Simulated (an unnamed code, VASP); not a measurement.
# Cross-check of InAs between VASP and the unnamed code, part 2 of 3

Aim: how closely do two programs agree when they are given the same cell, functional and k mesh? The cell is taken from a series of runs on this material, whose earlier steps may have relaxed, scaled, displaced or heated it; both programs get it as it stands.

VASP 6.6.1 and the unnamed code.

So far: Set-up; the unnamed code: zone-centre phonons, LDA.

## (3) VASP: zone-centre phonons, LDA

Level of this step: LDA; plane waves and PAW (As, In_d) (VASP).

The same cell, functional (in two slightly different forms), mesh and smearing now go to VASP, with its own data sets.

Lines of VASP's logs that name or quote its potential files are left out.

The input, INCAR:

```
SYSTEM = InAs
PREC = Accurate
ENCUT = 500
EDIFF = 1E-08
NELM = 120
ISMEAR = 0
SIGMA = 0.015
LREAL = .FALSE.
ALGO = Normal
GGA = CA
NBANDS = 15
LORBIT = 11
LWAVE = .FALSE.
LCHARG = .FALSE.
ISIF = 2
ISYM = 2
IBRION = 8
LASPH = .TRUE.
GGA_COMPAT = .FALSE.
EFERMI = MIDGAP
KPAR = 2
```

The input, POSCAR:

```
InAs
1.0
   -0.0005668836      3.0024295251      3.0024295251
    3.0024295251     -0.0005668836      3.0024295251
    3.0024295251      3.0024295251     -0.0005668836
As In
1 1
Direct
    0.7499729673      0.7499729673      0.7499729673
    0.0000270327      0.0000270327      0.0000270327
```

The input, KPOINTS:

```
Points of the shifted mesh
1728
Reciprocal
 0.0416666667  0.0416666667  0.0416666667 1
 0.0416666667  0.0416666667  0.1250000000 1
 0.0416666667  0.0416666667  0.2083333333 1
 0.0416666667  0.0416666667  0.2916666667 1
 0.0416666667  0.0416666667  0.3750000000 1
 0.0416666667  0.0416666667  0.4583333333 1
 0.0416666667  0.0416666667  0.5416666667 1
 0.0416666667  0.0416666667  0.6250000000 1
 0.0416666667  0.0416666667  0.7083333333 1
 0.0416666667  0.0416666667  0.7916666667 1
 0.0416666667  0.0416666667  0.8750000000 1
 0.0416666667  0.0416666667  0.9583333333 1
 0.0416666667  0.1250000000  0.0416666667 1
 0.0416666667  0.1250000000  0.1250000000 1
 0.0416666667  0.1250000000  0.2083333333 1
 0.0416666667  0.1250000000  0.2916666667 1
 0.0416666667  0.1250000000  0.3750000000 1
 0.0416666667  0.1250000000  0.4583333333 1
 0.0416666667  0.1250000000  0.5416666667 1
 0.0416666667  0.1250000000  0.6250000000 1
 0.0416666667  0.1250000000  0.7083333333 1
 0.0416666667  0.1250000000  0.7916666667 1
 0.0416666667  0.1250000000  0.8750000000 1
 0.0416666667  0.1250000000  0.9583333333 1
 0.0416666667  0.2083333333  0.0416666667 1
 0.0416666667  0.2083333333  0.1250000000 1
 0.0416666667  0.2083333333  0.2083333333 1
 0.0416666667  0.2083333333  0.2916666667 1
 0.0416666667  0.2083333333  0.3750000000 1
 0.0416666667  0.2083333333  0.4583333333 1
 0.0416666667  0.2083333333  0.5416666667 1
 0.0416666667  0.2083333333  0.6250000000 1
 0.0416666667  0.2083333333  0.7083333333 1
 0.0416666667  0.2083333333  0.7916666667 1
 0.0416666667  0.2083333333  0.8750000000 1
 0.0416666667  0.2083333333  0.9583333333 1
 0.0416666667  0.2916666667  0.0416666667 1
 0.0416666667  0.2916666667  0.1250000000 1
 0.0416666667  0.2916666667  0.2083333333 1
 0.0416666667  0.2916666667  0.2916666667 1
 0.0416666667  0.2916666667  0.3750000000 1
 0.0416666667  0.2916666667  0.4583333333 1
 0.0416666667  0.2916666667  0.5416666667 1
 0.0416666667  0.2916666667  0.6250000000 1
 0.0416666667  0.2916666667  0.7083333333 1
 0.0416666667  0.2916666667  0.7916666667 1
 0.0416666667  0.2916666667  0.8750000000 1
 0.0416666667  0.2916666667  0.9583333333 1
 0.0416666667  0.3750000000  0.0416666667 1
 0.0416666667  0.3750000000  0.1250000000 1
 0.0416666667  0.3750000000  0.2083333333 1
 0.0416666667  0.3750000000  0.2916666667 1
 0.0416666667  0.3750000000  0.3750000000 1
 0.0416666667  0.3750000000  0.4583333333 1
 0.0416666667  0.3750000000  0.5416666667 1
 0.0416666667  0.3750000000  0.6250000000 1
 0.0416666667  0.3750000000  0.7083333333 1
 0.0416666667  0.3750000000  0.7916666667 1
 0.0416666667  0.3750000000  0.8750000000 1
 0.0416666667  0.3750000000  0.9583333333 1
 0.0416666667  0.4583333333  0.0416666667 1
 0.0416666667  0.4583333333  0.1250000000 1
 0.0416666667  0.4583333333  0.2083333333 1
 0.0416666667  0.4583333333  0.2916666667 1
 0.0416666667  0.4583333333  0.3750000000 1
 0.0416666667  0.4583333333  0.4583333333 1
 0.0416666667  0.4583333333  0.5416666667 1
 0.0416666667  0.4583333333  0.6250000000 1
 0.0416666667  0.4583333333  0.7083333333 1
 0.0416666667  0.4583333333  0.7916666667 1
 0.0416666667  0.4583333333  0.8750000000 1
 0.0416666667  0.4583333333  0.9583333333 1
 0.0416666667  0.5416666667  0.0416666667 1
 0.0416666667  0.5416666667  0.1250000000 1
 0.0416666667  0.5416666667  0.2083333333 1
 0.0416666667  0.5416666667  0.2916666667 1
 0.0416666667  0.5416666667  0.3750000000 1
 0.0416666667  0.5416666667  0.4583333333 1
 0.0416666667  0.5416666667  0.5416666667 1
 0.0416666667  0.5416666667  0.6250000000 1
 0.0416666667  0.5416666667  0.7083333333 1
 0.0416666667  0.5416666667  0.7916666667 1
 0.0416666667  0.5416666667  0.8750000000 1
 0.0416666667  0.5416666667  0.9583333333 1
 0.0416666667  0.6250000000  0.0416666667 1
 0.0416666667  0.6250000000  0.1250000000 1
 0.0416666667  0.6250000000  0.2083333333 1
 0.0416666667  0.6250000000  0.2916666667 1
 0.0416666667  0.6250000000  0.3750000000 1
 0.0416666667  0.6250000000  0.4583333333 1
 0.0416666667  0.6250000000  0.5416666667 1
 0.0416666667  0.6250000000  0.6250000000 1
 0.0416666667  0.6250000000  0.7083333333 1
 0.0416666667  0.6250000000  0.7916666667 1
 0.0416666667  0.6250000000  0.8750000000 1
 0.0416666667  0.6250000000  0.9583333333 1
 0.0416666667  0.7083333333  0.0416666667 1
 0.0416666667  0.7083333333  0.1250000000 1
 0.0416666667  0.7083333333  0.2083333333 1
 0.0416666667  0.7083333333  0.2916666667 1
 0.0416666667  0.7083333333  0.3750000000 1
 0.0416666667  0.7083333333  0.4583333333 1
 0.0416666667  0.7083333333  0.5416666667 1
 0.0416666667  0.7083333333  0.6250000000 1
 0.0416666667  0.7083333333  0.7083333333 1
 0.0416666667  0.7083333333  0.7916666667 1
 0.0416666667  0.7083333333  0.8750000000 1
 0.0416666667  0.7083333333  0.9583333333 1
 0.0416666667  0.7916666667  0.0416666667 1
 0.0416666667  0.7916666667  0.1250000000 1
 0.0416666667  0.7916666667  0.2083333333 1
 0.0416666667  0.7916666667  0.2916666667 1
[... 1390 lines left out ...]
 0.8750000000  0.4583333333  0.1250000000 1
 0.8750000000  0.4583333333  0.2083333333 1
 0.8750000000  0.4583333333  0.2916666667 1
 0.8750000000  0.4583333333  0.3750000000 1
 0.8750000000  0.4583333333  0.4583333333 1
 0.8750000000  0.4583333333  0.5416666667 1
 0.8750000000  0.4583333333  0.6250000000 1
 0.8750000000  0.4583333333  0.7083333333 1
 0.8750000000  0.4583333333  0.7916666667 1
 0.8750000000  0.4583333333  0.8750000000 1
 0.8750000000  0.4583333333  0.9583333333 1
 0.8750000000  0.5416666667  0.0416666667 1
 0.8750000000  0.5416666667  0.1250000000 1
 0.8750000000  0.5416666667  0.2083333333 1
 0.8750000000  0.5416666667  0.2916666667 1
 0.8750000000  0.5416666667  0.3750000000 1
 0.8750000000  0.5416666667  0.4583333333 1
 0.8750000000  0.5416666667  0.5416666667 1
 0.8750000000  0.5416666667  0.6250000000 1
 0.8750000000  0.5416666667  0.7083333333 1
 0.8750000000  0.5416666667  0.7916666667 1
 0.8750000000  0.5416666667  0.8750000000 1
 0.8750000000  0.5416666667  0.9583333333 1
 0.8750000000  0.6250000000  0.0416666667 1
 0.8750000000  0.6250000000  0.1250000000 1
 0.8750000000  0.6250000000  0.2083333333 1
 0.8750000000  0.6250000000  0.2916666667 1
 0.8750000000  0.6250000000  0.3750000000 1
 0.8750000000  0.6250000000  0.4583333333 1
 0.8750000000  0.6250000000  0.5416666667 1
 0.8750000000  0.6250000000  0.6250000000 1
 0.8750000000  0.6250000000  0.7083333333 1
 0.8750000000  0.6250000000  0.7916666667 1
 0.8750000000  0.6250000000  0.8750000000 1
 0.8750000000  0.6250000000  0.9583333333 1
 0.8750000000  0.7083333333  0.0416666667 1
 0.8750000000  0.7083333333  0.1250000000 1
 0.8750000000  0.7083333333  0.2083333333 1
 0.8750000000  0.7083333333  0.2916666667 1
 0.8750000000  0.7083333333  0.3750000000 1
 0.8750000000  0.7083333333  0.4583333333 1
 0.8750000000  0.7083333333  0.5416666667 1
 0.8750000000  0.7083333333  0.6250000000 1
 0.8750000000  0.7083333333  0.7083333333 1
 0.8750000000  0.7083333333  0.7916666667 1
 0.8750000000  0.7083333333  0.8750000000 1
 0.8750000000  0.7083333333  0.9583333333 1
 0.8750000000  0.7916666667  0.0416666667 1
 0.8750000000  0.7916666667  0.1250000000 1
 0.8750000000  0.7916666667  0.2083333333 1
 0.8750000000  0.7916666667  0.2916666667 1
 0.8750000000  0.7916666667  0.3750000000 1
 0.8750000000  0.7916666667  0.4583333333 1
 0.8750000000  0.7916666667  0.5416666667 1
 0.8750000000  0.7916666667  0.6250000000 1
 0.8750000000  0.7916666667  0.7083333333 1
 0.8750000000  0.7916666667  0.7916666667 1
 0.8750000000  0.7916666667  0.8750000000 1
 0.8750000000  0.7916666667  0.9583333333 1
 0.8750000000  0.8750000000  0.0416666667 1
 0.8750000000  0.8750000000  0.1250000000 1
 0.8750000000  0.8750000000  0.2083333333 1
 0.8750000000  0.8750000000  0.2916666667 1
 0.8750000000  0.8750000000  0.3750000000 1
 0.8750000000  0.8750000000  0.4583333333 1
 0.8750000000  0.8750000000  0.5416666667 1
 0.8750000000  0.8750000000  0.6250000000 1
 0.8750000000  0.8750000000  0.7083333333 1
 0.8750000000  0.8750000000  0.7916666667 1
 0.8750000000  0.8750000000  0.8750000000 1
 0.8750000000  0.8750000000  0.9583333333 1
 0.8750000000  0.9583333333  0.0416666667 1
 0.8750000000  0.9583333333  0.1250000000 1
 0.8750000000  0.9583333333  0.2083333333 1
 0.8750000000  0.9583333333  0.2916666667 1
 0.8750000000  0.9583333333  0.3750000000 1
 0.8750000000  0.9583333333  0.4583333333 1
 0.8750000000  0.9583333333  0.5416666667 1
 0.8750000000  0.9583333333  0.6250000000 1
 0.8750000000  0.9583333333  0.7083333333 1
 0.8750000000  0.9583333333  0.7916666667 1
 0.8750000000  0.9583333333  0.8750000000 1
 0.8750000000  0.9583333333  0.9583333333 1
 0.9583333333  0.0416666667  0.0416666667 1
 0.9583333333  0.0416666667  0.1250000000 1
 0.9583333333  0.0416666667  0.2083333333 1
 0.9583333333  0.0416666667  0.2916666667 1
 0.9583333333  0.0416666667  0.3750000000 1
 0.9583333333  0.0416666667  0.4583333333 1
 0.9583333333  0.0416666667  0.5416666667 1
 0.9583333333  0.0416666667  0.6250000000 1
 0.9583333333  0.0416666667  0.7083333333 1
 0.9583333333  0.0416666667  0.7916666667 1
 0.9583333333  0.0416666667  0.8750000000 1
 0.9583333333  0.0416666667  0.9583333333 1
 0.9583333333  0.1250000000  0.0416666667 1
 0.9583333333  0.1250000000  0.1250000000 1
 0.9583333333  0.1250000000  0.2083333333 1
 0.9583333333  0.1250000000  0.2916666667 1
 0.9583333333  0.1250000000  0.3750000000 1
 0.9583333333  0.1250000000  0.4583333333 1
 0.9583333333  0.1250000000  0.5416666667 1
 0.9583333333  0.1250000000  0.6250000000 1
 0.9583333333  0.1250000000  0.7083333333 1
 0.9583333333  0.1250000000  0.7916666667 1
 0.9583333333  0.1250000000  0.8750000000 1
 0.9583333333  0.1250000000  0.9583333333 1
 0.9583333333  0.2083333333  0.0416666667 1
 0.9583333333  0.2083333333  0.1250000000 1
 0.9583333333  0.2083333333  0.2083333333 1
 0.9583333333  0.2083333333  0.2916666667 1
 0.9583333333  0.2083333333  0.3750000000 1
 0.9583333333  0.2083333333  0.4583333333 1
 0.9583333333  0.2083333333  0.5416666667 1
 0.9583333333  0.2083333333  0.6250000000 1
 0.9583333333  0.2083333333  0.7083333333 1
 0.9583333333  0.2083333333  0.7916666667 1
 0.9583333333  0.2083333333  0.8750000000 1
 0.9583333333  0.2083333333  0.9583333333 1
 0.9583333333  0.2916666667  0.0416666667 1
 0.9583333333  0.2916666667  0.1250000000 1
 0.9583333333  0.2916666667  0.2083333333 1
 0.9583333333  0.2916666667  0.2916666667 1
 0.9583333333  0.2916666667  0.3750000000 1
 0.9583333333  0.2916666667  0.4583333333 1
 0.9583333333  0.2916666667  0.5416666667 1
 0.9583333333  0.2916666667  0.6250000000 1
 0.9583333333  0.2916666667  0.7083333333 1
 0.9583333333  0.2916666667  0.7916666667 1
 0.9583333333  0.2916666667  0.8750000000 1
 0.9583333333  0.2916666667  0.9583333333 1
 0.9583333333  0.3750000000  0.0416666667 1
 0.9583333333  0.3750000000  0.1250000000 1
 0.9583333333  0.3750000000  0.2083333333 1
 0.9583333333  0.3750000000  0.2916666667 1
 0.9583333333  0.3750000000  0.3750000000 1
 0.9583333333  0.3750000000  0.4583333333 1
 0.9583333333  0.3750000000  0.5416666667 1
 0.9583333333  0.3750000000  0.6250000000 1
 0.9583333333  0.3750000000  0.7083333333 1
 0.9583333333  0.3750000000  0.7916666667 1
 0.9583333333  0.3750000000  0.8750000000 1
 0.9583333333  0.3750000000  0.9583333333 1
 0.9583333333  0.4583333333  0.0416666667 1
 0.9583333333  0.4583333333  0.1250000000 1
 0.9583333333  0.4583333333  0.2083333333 1
 0.9583333333  0.4583333333  0.2916666667 1
 0.9583333333  0.4583333333  0.3750000000 1
 0.9583333333  0.4583333333  0.4583333333 1
 0.9583333333  0.4583333333  0.5416666667 1
 0.9583333333  0.4583333333  0.6250000000 1
 0.9583333333  0.4583333333  0.7083333333 1
 0.9583333333  0.4583333333  0.7916666667 1
 0.9583333333  0.4583333333  0.8750000000 1
 0.9583333333  0.4583333333  0.9583333333 1
 0.9583333333  0.5416666667  0.0416666667 1
 0.9583333333  0.5416666667  0.1250000000 1
 0.9583333333  0.5416666667  0.2083333333 1
 0.9583333333  0.5416666667  0.2916666667 1
 0.9583333333  0.5416666667  0.3750000000 1
 0.9583333333  0.5416666667  0.4583333333 1
 0.9583333333  0.5416666667  0.5416666667 1
 0.9583333333  0.5416666667  0.6250000000 1
 0.9583333333  0.5416666667  0.7083333333 1
 0.9583333333  0.5416666667  0.7916666667 1
 0.9583333333  0.5416666667  0.8750000000 1
 0.9583333333  0.5416666667  0.9583333333 1
 0.9583333333  0.6250000000  0.0416666667 1
 0.9583333333  0.6250000000  0.1250000000 1
 0.9583333333  0.6250000000  0.2083333333 1
 0.9583333333  0.6250000000  0.2916666667 1
 0.9583333333  0.6250000000  0.3750000000 1
 0.9583333333  0.6250000000  0.4583333333 1
 0.9583333333  0.6250000000  0.5416666667 1
 0.9583333333  0.6250000000  0.6250000000 1
 0.9583333333  0.6250000000  0.7083333333 1
 0.9583333333  0.6250000000  0.7916666667 1
 0.9583333333  0.6250000000  0.8750000000 1
 0.9583333333  0.6250000000  0.9583333333 1
 0.9583333333  0.7083333333  0.0416666667 1
 0.9583333333  0.7083333333  0.1250000000 1
 0.9583333333  0.7083333333  0.2083333333 1
 0.9583333333  0.7083333333  0.2916666667 1
 0.9583333333  0.7083333333  0.3750000000 1
 0.9583333333  0.7083333333  0.4583333333 1
 0.9583333333  0.7083333333  0.5416666667 1
 0.9583333333  0.7083333333  0.6250000000 1
 0.9583333333  0.7083333333  0.7083333333 1
 0.9583333333  0.7083333333  0.7916666667 1
 0.9583333333  0.7083333333  0.8750000000 1
 0.9583333333  0.7083333333  0.9583333333 1
 0.9583333333  0.7916666667  0.0416666667 1
 0.9583333333  0.7916666667  0.1250000000 1
 0.9583333333  0.7916666667  0.2083333333 1
 0.9583333333  0.7916666667  0.2916666667 1
 0.9583333333  0.7916666667  0.3750000000 1
 0.9583333333  0.7916666667  0.4583333333 1
 0.9583333333  0.7916666667  0.5416666667 1
 0.9583333333  0.7916666667  0.6250000000 1
 0.9583333333  0.7916666667  0.7083333333 1
 0.9583333333  0.7916666667  0.7916666667 1
 0.9583333333  0.7916666667  0.8750000000 1
 0.9583333333  0.7916666667  0.9583333333 1
 0.9583333333  0.8750000000  0.0416666667 1
 0.9583333333  0.8750000000  0.1250000000 1
 0.9583333333  0.8750000000  0.2083333333 1
 0.9583333333  0.8750000000  0.2916666667 1
 0.9583333333  0.8750000000  0.3750000000 1
 0.9583333333  0.8750000000  0.4583333333 1
 0.9583333333  0.8750000000  0.5416666667 1
 0.9583333333  0.8750000000  0.6250000000 1
 0.9583333333  0.8750000000  0.7083333333 1
 0.9583333333  0.8750000000  0.7916666667 1
 0.9583333333  0.8750000000  0.8750000000 1
 0.9583333333  0.8750000000  0.9583333333 1
 0.9583333333  0.9583333333  0.0416666667 1
 0.9583333333  0.9583333333  0.1250000000 1
 0.9583333333  0.9583333333  0.2083333333 1
 0.9583333333  0.9583333333  0.2916666667 1
 0.9583333333  0.9583333333  0.3750000000 1
 0.9583333333  0.9583333333  0.4583333333 1
 0.9583333333  0.9583333333  0.5416666667 1
 0.9583333333  0.9583333333  0.6250000000 1
 0.9583333333  0.9583333333  0.7083333333 1
 0.9583333333  0.9583333333  0.7916666667 1
 0.9583333333  0.9583333333  0.8750000000 1
 0.9583333333  0.9583333333  0.9583333333 1
```

PAW data sets: As and In_d (LDA family, release 64).

Command:

```console
mpirun -np 2 vasp_std
```

What it wrote:

```text
[banner, memory and clock lines left out]
running    2 mpi-ranks, on    1 nodes
 distrk:  each k-point on    1 cores,    2 groups
 distr:  one band on    1 cores,    1 groups

 POSCAR found type information on POSCAR AsIn
 POSCAR found :  2 types and       2 ions
 LDA part: xc-table for (Slater(with rela. corr.)+CA(PZ))
 , standard interpolation
 POSCAR, INCAR and KPOINTS ok, starting setup
 FFT: planning ... GRIDC
 FFT: planning ... GRID_SOFT
 FFT: planning ... GRID
 WAVECAR not read
 entering main loop
       N       E                     dE             d eps       ncg     rms          rms(c)
DAV:   1     0.112060671838E+03    0.11206E+03   -0.82228E+03 52086   0.127E+03
DAV:   2    -0.152469481111E+01   -0.11359E+03   -0.10926E+03 56082   0.302E+02
DAV:   3    -0.914431878541E+01   -0.76196E+01   -0.75767E+01 66526   0.796E+01
DAV:   4    -0.934151095562E+01   -0.19719E+00   -0.19713E+00 63662   0.142E+01
DAV:   5    -0.935027172306E+01   -0.87608E-02   -0.87606E-02 78089   0.258E+00    0.485E+00
DAV:   6    -0.907215028628E+01    0.27812E+00   -0.38453E-01 81745   0.113E+01    0.268E+00
DAV:   7    -0.903187100505E+01    0.40279E-01   -0.11509E-01 71923   0.323E+00    0.688E-01
DAV:   8    -0.902849516964E+01    0.33758E-02   -0.12348E-02 68776   0.137E+00    0.236E-01
DAV:   9    -0.902837441905E+01    0.12075E-03   -0.80636E-04 67079   0.258E-01    0.149E-01
DAV:  10    -0.902839585468E+01   -0.21436E-04   -0.12247E-04 80546   0.192E-01    0.731E-02
DAV:  11    -0.902839918018E+01   -0.33255E-05   -0.38037E-05 80256   0.121E-01    0.492E-02
DAV:  12    -0.902839665279E+01    0.25274E-05   -0.54375E-06 78423   0.323E-02    0.715E-03
DAV:  13    -0.902839670448E+01   -0.51692E-07   -0.73001E-07 66099   0.515E-03    0.149E-03
DAV:  14    -0.902839669928E+01    0.51982E-08   -0.25922E-08 67329   0.241E-03
   1 F= -.90283967E+01 E0= -.90283967E+01  d E =-.512322E-83
 Linear response reoptimize wavefunctions to high precision
DAV:   1    -0.902839669950E+01   -0.21760E-09   -0.39127E-09 55929   0.108E-03
DAV:   2    -0.902839669960E+01   -0.98453E-10   -0.98160E-10 37366   0.250E-04
 Linear response DOF=           2
 Linear response progress:
  Degree of freedom:   1/  2
       N       E                     dE             d eps       ncg     rms          rms(c)
RMM:   1    -0.475569199945E-01   -0.47557E-01    0.64341E-02109621   0.159E+00
RMM:   2    -0.452946264137E-01    0.22623E-02    0.16073E-03 81375   0.589E-01    0.111E-01
RMM:   3    -0.459963268148E-01   -0.70170E-03   -0.20128E-03 95347   0.250E-01    0.477E-02
RMM:   4    -0.461637725540E-01   -0.16745E-03   -0.15820E-04 97381   0.842E-02    0.108E-02
RMM:   5    -0.461942158244E-01   -0.30443E-04   -0.18302E-05100727   0.314E-02    0.488E-03
RMM:   6    -0.461777120177E-01    0.16504E-04   -0.20067E-06 98258   0.844E-03    0.156E-03
RMM:   7    -0.461765245382E-01    0.11875E-05   -0.23939E-07108080   0.280E-03    0.114E-03
RMM:   8    -0.461768006594E-01   -0.27612E-06   -0.52618E-08102826   0.114E-03    0.709E-04
RMM:   9    -0.461774339813E-01   -0.63332E-06   -0.68329E-10 97651   0.431E-04    0.798E-05
RMM:  10    -0.461775211176E-01   -0.87136E-07    0.43051E-08107132   0.173E-04    0.832E-05
RMM:  11    -0.461775122077E-01    0.89099E-08   -0.48979E-08111584   0.681E-05    0.305E-05
 first order change of Fermi-energy   0.65422E+00
 force on displaced ion       1 direction 1 :  -8.007  -0.002  -0.002
 Linear response progress:
  Degree of freedom:   2/  2
       N       E                     dE             d eps       ncg     rms          rms(c)
RMM:   1    -0.235316990368E+00   -0.23532E+00   -0.84361E-02 70052   0.496E+00
RMM:   2    -0.237811335906E+00   -0.24943E-02   -0.13854E-02 88196   0.106E+00    0.796E-02
RMM:   3    -0.237778419009E+00    0.32917E-04   -0.16124E-03 95921   0.328E-01    0.393E-02
RMM:   4    -0.237594892291E+00    0.18353E-03   -0.14556E-04 97846   0.108E-01    0.202E-02
RMM:   5    -0.237555212182E+00    0.39680E-04   -0.24260E-05103229   0.400E-02    0.792E-03
RMM:   6    -0.237556343711E+00   -0.11315E-05   -0.25245E-06102243   0.133E-02    0.188E-03
RMM:   7    -0.237566085511E+00   -0.97418E-05   -0.54937E-07104086   0.399E-03    0.764E-04
RMM:   8    -0.237565604053E+00    0.48146E-06    0.14365E-07103479   0.168E-03    0.477E-04
RMM:   9    -0.237564944603E+00    0.65945E-06    0.23844E-07104996   0.752E-04    0.122E-04
RMM:  10    -0.237564549631E+00    0.39497E-06    0.22451E-07105627   0.322E-04    0.478E-05
RMM:  11    -0.237564402639E+00    0.14699E-06    0.21568E-07107454   0.159E-04    0.174E-05
RMM:  12    -0.237564400025E+00    0.26147E-08    0.11227E-07110549   0.875E-05    0.836E-06
RMM:  13    -0.237564445423E+00   -0.45398E-07    0.66091E-08110460   0.539E-05    0.707E-06
RMM:  14    -0.237564442492E+00    0.29301E-08    0.37203E-08116240   0.356E-05    0.526E-06
 first order change of Fermi-energy  -0.65422E+00
 force on displaced ion       2 direction 1 :  -7.971  -0.003  -0.003
 Linear response finished
```

(Continued in part 3 of 3.)

[Lines on the potential files, build, host, timing and source positions are cut from VASP's logs without a mark.]

[Logs are printed without paths, hosts, clocks, repeated set-up lines and the standing remarks that a program may print on its own settings, such as how far it seeks lower states.]

[Hosts, paths, dates, database ids (printed as entryN), source tags and the programs' standing remarks are cut or masked in the printed files.]

[VASP runs that did not converge can be left out without a line of their own.]
